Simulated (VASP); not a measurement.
# YI (P-3m1) in VASP: single point with PBEsol

Aim: the single point of YI with PBEsol.

Program: VASP 6.6.1. These are calculated values, not measurements. Logs are shortened: lines on timing, memory, paths and dates and some standing lists are left out, and cuts for length are marked.

**1. Starting point**

It takes space group P-3m1 (No. 164, trigonal). Conventional cell: a = 3.956 Å, b = 3.956 Å, c = 11.079 Å, α = 90.00°, β = 90.00°, γ = 120.00°. Around I (site symmetry 3m) lie 3 Y at 3.13 Å. Y (site symmetry 3m) has 3 I at 3.13 Å as nearest neighbours.

The cell comes from a database or a generator and needn't be the stable form of this composition.

**2. Single point, PBEsol**

Contents of INCAR:

```
  PREC = Accurate
  ENCUT = 520
  EDIFF = 1E-7
  ISMEAR = -1
  SIGMA = 0.05
  LREAL = F
  LASPH = T
  NELM = 60
  ALGO = Normal
  ISIF = 2
  LWAVE = F
  LCHARG = T
  GGA = PS
  LELF = T
  LVHAR = T
  NBANDS = 26
```

Contents of KPOINTS:

```
Automatic mesh
0
Gamma
  6 6 2
```

Contents of POSCAR:

```
YI
1.0
    3.9559735753      0.0000000000      0.0000000000
   -1.9779867877      3.4259736129      0.0000000000
    0.0000000000      0.0000000000     11.0794760000
I Y
2 2
Direct
    0.6666666667      0.3333333333      0.1800250000
    0.3333333333      0.6666666667      0.8199750000
    0.3333333333      0.6666666667      0.3732730000
    0.6666666667      0.3333333333      0.6267270000
```

Potentials or basis: VASP PAW PBE potentials, release 64 (I, Y_sv).

On the command line:

```bash
> cat potpaw_PBE.64/I/POTCAR potpaw_PBE.64/Y_sv/POTCAR > POTCAR
> mpirun -np 1 vasp_std > vasp.out
```

OUTCAR:

```text
PREC = Accurate
   ENCUT = 520
   EDIFF = 1E-7
   ISMEAR = -1
   LREAL = F
   LASPH = T
   NELM = 60
   ISIF = 2
   GGA = PS

 ion  position               nearest neighbor table
   1  0.667  0.333  0.180-   3 3.13   3 3.13   3 3.13
   2  0.333  0.667  0.820-   4 3.13   4 3.13   4 3.13
   3  0.333  0.667  0.373-   1 3.13   1 3.13   1 3.13   4 3.62   4 3.62   4 3.62
   4  0.667  0.333  0.627-   2 3.13   2 3.13   2 3.13   3 3.62   3 3.62   3 3.62

  LATTYP: Found a hexagonal cell.
 ALAT       =     3.9559735753
 C/A-ratio  =     2.8006951485

  Lattice vectors:

 A1 = (   3.9559735753,   0.0000000000,   0.0000000000)
 A2 = (  -1.9779867877,   3.4259736129,   0.0000000000)
 A3 = (   0.0000000000,   0.0000000000,  11.0794760000)

Analysis of symmetry for initial positions (statically):
=====================================================================
 Subroutine PRICEL returns:
 Original cell was already a primitive cell.

 Routine SETGRP: Setting up the symmetry group for a
 hexagonal supercell.

 Subroutine GETGRP returns: Found 12 space group operations
 (whereof 12 operations were pure point group operations)
 out of a pool of 24 trial point group operations.

The static configuration has the point symmetry D_3d.

Analysis of symmetry for dynamics (positions and initial velocities):
=====================================================================
 Subroutine PRICEL returns:
 Original cell was already a primitive cell.

 Routine SETGRP: Setting up the symmetry group for a
 hexagonal supercell.

 Subroutine GETGRP returns: Found 12 space group operations
 (whereof 12 operations were pure point group operations)
 out of a pool of 24 trial point group operations.

The dynamic configuration has the point symmetry D_3d.

 Subroutine INISYM returns: Found 12 space group operations
 (whereof 12 operations are pure point group operations),
 and found     1 'primitive' translations

----------------------------------------------------------------------------------------

                                     Primitive cell

  volume of cell :     150.1608

  direct lattice vectors                    reciprocal lattice vectors
[... 76 lines left out ...]
   LSORBIT =      F    spin-orbit coupling
   LASPH  =      T    aspherical Exc in radial PAW
   ENCUT  =  520.0 eV  38.22 Ry    6.18 a.u.   7.36  7.36 20.60*2*pi/ulx,y,z
   NELM   =     60;   NELMIN=  2; NELMDL= -5     # of ELM steps
   EDIFF  = 0.1E-06   stopping-criterion for ELM
   LREAL  =      F    real-space projection
   EDIFFG = 0.1E-05   stopping-criterion for IOM
   NSW    =      0    number of steps for IOM
   IBRION =     -1    ionic relax: 0-MD 1-quasi-New 2-CG
   NFREE  =      0    steps in history (QN), initial steepest desc. (CG)
   ISIF   =      2    stress and relaxation
   ISYM   =      2    0-nonsym 1-usesym 2-fastsym
   POTIM  = 0.5000    time-step for ionic-motion
   TEBEG  =    0.0;   TEEND  =   0.0 temperature during run
   PSTRESS=    0.0 pullay stress
   NELECT =      36.0000    total number of electrons
   NUPDOWN=      -1.0000    fix difference up-down
   EMIN   =  10.00;   EMAX   =-10.00  energy-range for DOS
   EFERMI =   0.00;   METHOD = LEGACY
   ISMEAR =    -1;   SIGMA  =   0.05  broadening in eV -4-tet -1-fermi 0-gaus
   EFERMI_NEDOS =   21; number of points for ismear=-14 and -15
   IALGO  =     38    algorithm
   IMIX   =      4    mixing-type and parameters
     AMIX     =   0.40;   BMIX     =  1.00
     AMIX_MAG =   1.60;   BMIX_MAG =  1.00
  volume/ion in A,a.u.               =      37.54       253.33
  Fermi-wavevector in a.u.,A,eV,Ry     =   1.017006  1.921862 14.072519  1.034301
  Thomas-Fermi vector in A             =   2.150382
   LORBIT       =      0    0 simple, 1 ext, 2 COOP (PROOUT), +10 PAW based schemes
   GGA     = PS    functional components
   LHFCALC =     F    Hartree Fock is set to
   AEXX    =    0.0000 exact exchange contribution
   IVDW    =     0    specifies the selected vdW correction
   LEPSILON=     F    determine dielectric tensor
   LRPA    =     F    only Hartree local field effects (RPA)
 non-spin polarized calculation
  energy-cutoff  :      520.00
  volume of cell :      150.16
 maximum number of plane-waves:      4103
 NGX is ok and might be reduce to    30
   NGX = 15   NGY = 15   NGZ = 41

 number of electron      36.0000003 magnetization

 Free energy of the ion-electron system (eV)
  ---------------------------------------------------
  ext. energy  EPLUGINS =         0.00000000
  ---------------------------------------------------
  free energy    TOTEN  =       -20.57345906 eV

  energy without entropy =      -20.51056373  energy(sigma->0) =      -20.54201140

 E-fermi :   3.6320     XC(G=0):  -8.7298

 val. band max:        3.6165518940   @ k =   0.3333   0.1667   0.5000
 cond. band min:       3.6466508635   @ k =   0.3333   0.1667   0.0000
 fundamental gap:      0.0300989695
 Fermi energy:         3.6320194167

 k-point     1 :       0.0000    0.0000    0.0000
  band No.  band energies     occupation
      1     -39.4181      2.00000
      2     -39.3910      2.00000
      3     -19.5099      2.00000
      4     -19.3471      2.00000
      5     -19.3471      2.00000
      6     -19.3023      2.00000
[... 395 lines left out ...]
     25       7.2149      0.00000
     26       7.2149      0.00000

------------------------ aborting loop because EDIFF is reached ----------------------------------------

  FORCE on cell =-STRESS in cart. coord.  units (eV):
  Direction    XX          YY          ZZ          XY          YZ          ZX
  --------------------------------------------------------------------------------------
  -------------------------------------------------------------------------------------
  Total       -1.8794947     -1.8794947     -1.5183338      0.0000000     -0.0000000      0.0000000
  in kB      -20.0537257    -20.0537257    -16.2002322      0.0000000     -0.0000000      0.0000000
  external PRESSURE =     -18.7692279 kB  Pullay stress =       0.0000000 kB

 VOLUME and BASIS-vectors are now :
 -----------------------------------------------------------------------------
  energy-cutoff  :      520.00
  volume of cell :      150.16
      direct lattice vectors                 reciprocal lattice vectors
     3.955973575  0.000000000  0.000000000     0.252782275  0.145943914  0.000000000
    -1.977986788  3.425973613  0.000000000     0.000000000  0.291887829  0.000000000
     0.000000000  0.000000000 11.079476000     0.000000000  0.000000000  0.090256976

 POSITION                                       TOTAL-FORCE (eV/Angst)
 -----------------------------------------------------------------------------------
      1.97799      1.14199      1.99458        -0.000000      0.000000      0.254064
     -0.00000      2.28398      9.08489         0.000000     -0.000000     -0.254064
     -0.00000      2.28398      4.13567        -0.000000     -0.000000     -0.253416
      1.97799      1.14199      6.94381         0.000000      0.000000      0.253416
 -----------------------------------------------------------------------------------
    total drift:                               -0.000000      0.000000      0.000000

  FREE ENERGIE OF THE ION-ELECTRON SYSTEM (eV)
  ---------------------------------------------------
  free  energy   TOTEN  =       -20.5734590642 eV

  energy  without entropy=      -20.5105637260  energy(sigma->0) =      -20.54201140
```

OSZICAR:

```text
N       E                     dE             d eps       ncg     rms          rms(c)
DAV:   1     0.196539949504E+03    0.19654E+03   -0.16479E+04   728   0.123E+03
DAV:   2    -0.270532944971E+01   -0.19925E+03   -0.19318E+03   868   0.279E+02
DAV:   3    -0.199532667976E+02   -0.17248E+02   -0.17029E+02  1172   0.584E+01
DAV:   4    -0.214021576951E+02   -0.14489E+01   -0.14427E+01  1208   0.155E+01
DAV:   5    -0.214287285865E+02   -0.26571E-01   -0.26556E-01  1088   0.222E+00    0.356E+01
DAV:   6    -0.207590415008E+02    0.66969E+00   -0.90576E-01   836   0.454E+00    0.220E+01
DAV:   7    -0.205939564957E+02    0.16509E+00   -0.15089E+00   840   0.528E+00    0.232E+00
DAV:   8    -0.205736438728E+02    0.20313E-01   -0.22685E-01   896   0.245E+00    0.107E+00
DAV:   9    -0.205734498858E+02    0.19399E-03   -0.87286E-03   990   0.513E-01    0.643E-01
DAV:  10    -0.205733957433E+02    0.54143E-04   -0.16606E-03   992   0.250E-01    0.293E-01
DAV:  11    -0.205734293423E+02   -0.33599E-04   -0.29853E-04  1044   0.992E-02    0.740E-02
DAV:  12    -0.205734360142E+02   -0.66719E-05   -0.36201E-05  1030   0.335E-02    0.358E-02
DAV:  13    -0.205734566457E+02   -0.20631E-04   -0.35320E-05   896   0.265E-02    0.110E-02
DAV:  14    -0.205734585773E+02   -0.19316E-05   -0.47637E-06  1076   0.955E-03    0.766E-03
DAV:  15    -0.205734588252E+02   -0.24791E-06   -0.73180E-07   968   0.507E-03    0.271E-03
DAV:  16    -0.205734590021E+02   -0.17687E-06   -0.34807E-07   750   0.287E-03    0.937E-04
DAV:  17    -0.205734590642E+02   -0.62163E-07   -0.53983E-08   762   0.109E-03
   1 F= -.20573459E+02 E0= -.20542011E+02  d E =-.628953E-01
```

stdout:

```text
POSCAR found type information on POSCAR I Y
 POSCAR found :  2 types and       4 ions
 scaLAPACK will be used
 -----------------------------------------------------------------------------
|                                                                             |
|                                                                             |
|     You enforced a specific xc type in the INCAR file but a different       |
|     I HOPE YOU KNOW WHAT YOU ARE DOING!                                     |
|                                                                             |
 -----------------------------------------------------------------------------

 LDA part: xc-table for (Slater+PW92), standard interpolation
 POSCAR, INCAR and KPOINTS ok, starting setup
 FFT: planning ... GRIDC
 FFT: planning ... GRID_SOFT
 FFT: planning ... GRID
 WAVECAR not read
 entering main loop
```

Run time: 48 s. Hardware: 1 thread of AMD EPYC 9R45 (Zen 5), shared host; peak memory 0.25 GiB.

What came out:

| Item | Value |
| --- | --- |
| Free energy | -20.5735 eV |
| Pressure | -1.9 GPa |
| Largest force | 0.254 eV/Å |
| Band gap on the k mesh | none (metal or under the smearing width) |

Forces in eV/Å, atoms in the order of the input:
```
I    0.000  0.000  0.254
I    0.000  0.000 -0.254
Y    0.000  0.000 -0.253
Y    0.000  0.000  0.253
```

Caveat: the PAW data sets were made with another functional, which shifts forces and pressure a little; this functional lacks dispersion, which binds the layers, so the pressure and a relaxed spacing across them are unreliable. Spin-orbit coupling is left out, which matters for the levels of I.
